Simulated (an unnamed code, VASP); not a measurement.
# Ba2HN in two plane-wave programs, part 2 of 2

One calculation is typed for both programs; each brings its own data sets and cutoff. How far apart do they land?

VASP 6.6.1 and the unnamed code.

So far. Step 2 (unnamed code: single point, PBE): The run ends at a pressure of 0.19 GPa, with forces up to 0.069 eV/Å.

## (6) the unnamed code: dielectric response, PBE

Level of this step: the unnamed code beside VASP: Kohn-Sham DFT, plane waves, PBE (unnamed code).

The same cell, functional and mesh now go to the unnamed code, which takes its cutoff from its data sets.

File input.yaml:

```yaml
crystal:
  lattice:
    - [2.013, 1.1622060919, 6.831]
    - [-2.013, 1.1622060919, 6.831]
    - [0.0, -2.3244121838, 6.831]
  atoms:
    - { symbol: Ba, position: [0.75996, 0.75996, 0.75996] }
    - { symbol: Ba, position: [0.24004, 0.24004, 0.24004] }
    - { symbol: "N", position: [0.5, 0.5, 0.5] }
    - { symbol: H, position: [0.0, 0.0, 0.0] }
hamiltonian:
  xc: pbe
  pseudopotentials: { kind: paw }
kpoints:
  mp_grid: { grid: [9, 9, 9] }
scf:
  occupations: { method: fixed }
dielectric:
  method: response
```

Run with:

```bash
$ dft run input.yaml --threads 2 --pin off --max-ram 4608MiB --backend cpu --events-out ev --progress --plain --runs-dir out
```

Numbers of over 12 decimals in the logs are rounded to 6 here.

The log of the run:

```text
[...]
Crystal: 4 atoms, lattice volume = 95.888 Å³
Basis set: ecut = 420 eV, 1895 PW (Γ), exchange–correlation on 100×100×100 points (8 copies of the dense FFT grid, shifted against one another)
Bands: 17, of which v1, the nominal top of the filled ones, is band 13 counted from 1 (12 counted from 0)
Symmetry: 12 space group operations
k-points: 205 of 729 (irreducible under 2 space group operations, time reversal used)
[...]
0.00000    2.74818    0.00000
[...]
site 2:
[...]
-0.00000   -0.00000   -2.52310
    site 3:
        -1.33586   -0.00000   -0.00000
        -0.00000   -1.33586   -0.00000
         0.00000   -0.00000   -1.60764
  Z* charge neutrality: 2.999e-3 e pre-enforcement
  solved inside a basis spanned on kpoints, on 10×10×10 k-points, its susceptibility summed on 14×14×14: ε∞ is read to err by 2.1e-2, Z* by 1.5e-2 e (field_mesh: kpoints solves on kpoints); Z* is corrected for what the basis lacks
[key lines of the parts left out:]
SCF converged after 9 iterations
Free energy (F): -12300.989804 eV
Fermi energy:    7.763617 eV
```

It took 4.7 min on 2 threads of Arm Neoverse N1, shared host; peak memory 1.8 GiB.

## (7) Differences

What differs besides the data sets and the points named for the pairs above, as far as they apply: VASP's response is taken on the typed mesh, the unnamed code refines its own for the field response alone. Total energies have different zeros and are not compared.

The two programs side by side:

```
                                     quantity  unnamed  VASP  difference
                                        ε∞ xx    6.96   6.95     +0.04 %
                                        ε∞ yy    6.96   6.95     +0.04 %
                                        ε∞ zz    6.28   6.28     -0.02 %
Born charge of Ba1 (mean of the diagonal) (e)    2.52   2.52        0.00
 Born charge of N3 (mean of the diagonal) (e)   -3.61  -3.61        0.00
 Born charge of H4 (mean of the diagonal) (e)   -1.43  -1.43        0.00
```

## (8) the unnamed code: single point, PBE, spin-orbit coupling

A single point gives forces, pressure and levels at one fixed geometry, so differences don't come from the geometry; what else differs is listed under the comparison.

Changes to input.yaml since step 6:

```diff
@@ -12,8 +12,14 @@
   xc: pbe
-  pseudopotentials: { kind: paw }
+  pseudopotentials: { kind: paw_fr }
+magnetization:
+  noncollinear: true
+  spin_orbit: true
 kpoints:
-  mp_grid: { grid: [9, 9, 9] }
+  mp_grid: { grid: [7, 7, 7] }
 scf:
-  occupations: { method: fixed }
-dielectric:
-  method: response
+  occupations: { method: gaussian, width: 0.05 }
+  n_extra_bands: 10
+output:
+  forces: true
+  stress: true
+  eigenvalues: true
```

The log of the run:

```text
[...]
non-collinear run that drives no moment, with spin-orbit: no starting moment large enough to seed its density (crystal.atoms[].spin), no starting occupations that ask for one, no magnetisation constraint and no magnetic field, so the semilocal B_xc is pinned to zero
Crystal: 4 atoms, lattice volume = 95.888 Å³
[...]
k-point 1: bands = [... 22 lower, 7.2150, 7.2150, 7.3307, 7.3307, 10.3765, 10.3765, 10.9048, 10.9048, ... 6 higher]
  k-point 2: bands = [... 22 lower, 7.3446, 7.3446, 7.4059, 7.4059, 9.7343, 9.7343, 10.4497, 10.4497, ... 6 higher]
  k-point 43: bands = [... 22 lower, 7.1034, 7.1034, 7.2254, 7.2254, 9.9229, 9.9229, 10.1869, 10.1869, ... 6 higher]
[key lines of the parts left out:]
SCF converged after 8 iterations
Magnetization: |M| = 0.0000 μB,  M = (+0.0000, +0.0000, +0.0000) μB
Free energy (F): -12310.513698 eV
Fermi energy:    8.351498 eV
P = ⅓ Tr σ = 0.1656 GPa (1.656 kbar)
```

The job ended after 23 s (2 threads; peak memory 0.61 GiB; 45 s of CPU time).

The run ends at a pressure of 0.17 GPa, with forces up to 0.070 eV/Å.

## (9) VASP: single point, PBE, spin-orbit coupling

The same cell, functional, mesh and smearing now go to VASP, with its own data sets and cutoff.

File INCAR:

```
SYSTEM = Ba2HN
PREC = Accurate
ENCUT = 520
EDIFF = 1E-07
NELM = 100
ISMEAR = 0
SIGMA = 0.05
LREAL = .FALSE.
ALGO = Normal
GGA = PE
LNONCOLLINEAR = .TRUE.
MAGMOM = 0 0 0 0 0 0 0 0 0 0 0 0
NBANDS = 112
GGA_COMPAT = .FALSE.
LASPH = .TRUE.
LSORBIT = .TRUE.
LWAVE = .FALSE.
LCHARG = .FALSE.
KPAR = 4
LOPTICS = .TRUE.
NEDOS = 2000
CSHIFT = 0.1
```

File POSCAR:

```
Ba2HN
1.0
    2.0130000000      1.1622060919      6.8310000000
   -2.0130000000      1.1622060919      6.8310000000
    0.0000000000     -2.3244121838      6.8310000000
Ba N H
2 1 1
Direct
    0.7599600000      0.7599600000      0.7599600000
    0.2400400000      0.2400400000      0.2400400000
    0.5000000000      0.5000000000      0.5000000000
    0.0000000000      0.0000000000      0.0000000000
```

File KPOINTS:

```
Automatic mesh
0
Gamma
7 7 7
0 0 0
```

Potentials, in the order of the species: Ba_sv_GW, N and H (PBE family, release 64).

Run with:

```bash
$ mpirun -np 4 vasp_ncl
```

The log of the run:

```text
[... set-up lines as in an earlier step ...]
 entering main loop
       N       E                     dE             d eps       ncg     rms          rms(c)
DAV:   1     0.262106674459E+03    0.26211E+03   -0.75813E+03  9856   0.424E+02
DAV:   2     0.130637736979E+02   -0.24904E+03   -0.21370E+03 10160   0.155E+02
DAV:   3    -0.246857149525E+02   -0.37749E+02   -0.35707E+02 10968   0.631E+01
DAV:   4    -0.270830009547E+02   -0.23973E+01   -0.23661E+01 15744   0.196E+01
[...]
DAV:  15    -0.207474581385E+02   -0.63766E-05   -0.15512E-05 12096   0.139E-02    0.146E-02
DAV:  16    -0.207474575465E+02    0.59208E-06   -0.79218E-07 14160   0.315E-03    0.737E-03
DAV:  17    -0.207474575170E+02    0.29507E-07   -0.89656E-07 12152   0.243E-03
   1 F= -.20747458E+02 E0= -.20747458E+02  d E =-.161031E-10  mag=    -0.0000     0.0000     0.0000
 optical routines
 imaginary and real dielectric function
 recalculating local potential from charge density
 direction            1
 direction            2
 direction            3
```

Hardware: 4 MPI ranks of Intel Xeon 6975P-C (Granite Rapids), shared host.

From OUTCAR (step 9):

```text
  Total       -0.0035278     -0.0035278      0.1961290      0.0000000     -0.0000000      0.0000000
  in kB       -0.0589456     -0.0589456      3.2771025      0.0000000     -0.0000000      0.0000000
  external PRESSURE =       1.0530704 kB  Pullay stress =       0.0000000 kB

 POSITION                                       TOTAL-FORCE (eV/Angst)
 -----------------------------------------------------------------------------------
      0.00000      0.00000     15.57386        -0.000000     -0.000000      0.066784
      0.00000      0.00000      4.91914        -0.000000      0.000000     -0.066784
      0.00000      0.00000     10.24650         0.000000     -0.000000      0.000000
      0.00000      0.00000      0.00000        -0.000000     -0.000000      0.000000
 -----------------------------------------------------------------------------------
    total drift:                                0.000000      0.000000     -0.000000

  FREE ENERGIE OF THE ION-ELECTRON SYSTEM (eV)
  ---------------------------------------------------
  free  energy   TOTEN  =       -20.7474575170 eV

  energy  without entropy=      -20.7474575169  energy(sigma->0) =      -20.74745752

[... 1 part as in an earlier step ...]

[... 2 further parts left out ...]
[key lines of the parts left out:]
E-fermi :   4.4476
```

## (10) Comparison

What differs besides the data sets and the points named for the pairs above, as far as they apply: spin-orbit coupling enters by fully relativistic files in the unnamed code and inside the spheres in VASP. Total energies have different zeros and are not compared.

Both answers:

```
              quantity  unnamed  VASP  difference
gap on the k mesh (eV)   1.197  1.193      +0.004
```

Forces (eV/Å; atoms numbered as in POSCAR):

```
atom       unnamed x, y, z          VASP x, y, z
 Ba1   0.000, 0.000, 0.070   0.000, 0.000, 0.067
 Ba2  0.000, 0.000, -0.070  0.000, 0.000, -0.067
  N3   0.000, 0.000, 0.000   0.000, 0.000, 0.000
  H4   0.000, 0.000, 0.000   0.000, 0.000, 0.000
```

The forces differ by 1.4 meV/Å r.m.s., which is 5.2 % of the r.m.s. force of 0.03 eV/Å (both taken over all components). Not compared: the pressure (VASP's GW data sets at this cutoff don't carry it). A gap on the mesh is an upper bound, since the band edges may lie between its points.

## (11) Outcome

| Quantity | Value |
| --- | --- |
| difference in gap on the k mesh (single point, PBE) | 0.0011 eV |
| difference in ε∞ xx (dielectric response, PBE) | 0.039 % |
| difference in gap on the k mesh (single point, PBE, spin-orbit coupling) | 0.0043 eV |

**Reading.** The difference in gap on the k mesh is 0.0043 eV (single point, PBE, spin-orbit coupling), within the 0.08 eV picked in this series as the mark of a large difference. 2 further runs of this series are not shown here. Such differences can come from data sets, numerical settings and the points named under the comparisons, not from the functional's error against experiment.

[Lines on the potential files, build, host, timing and source positions are cut from VASP's logs without a mark.]

[Logs are printed without paths, hosts, clocks, repeated set-up lines and the standing remarks that a program may print on its own settings, such as how far it seeks lower states.]

[Hosts, paths, dates, database ids (printed as entryN), source tags and the programs' standing remarks are cut or masked in the printed files.]
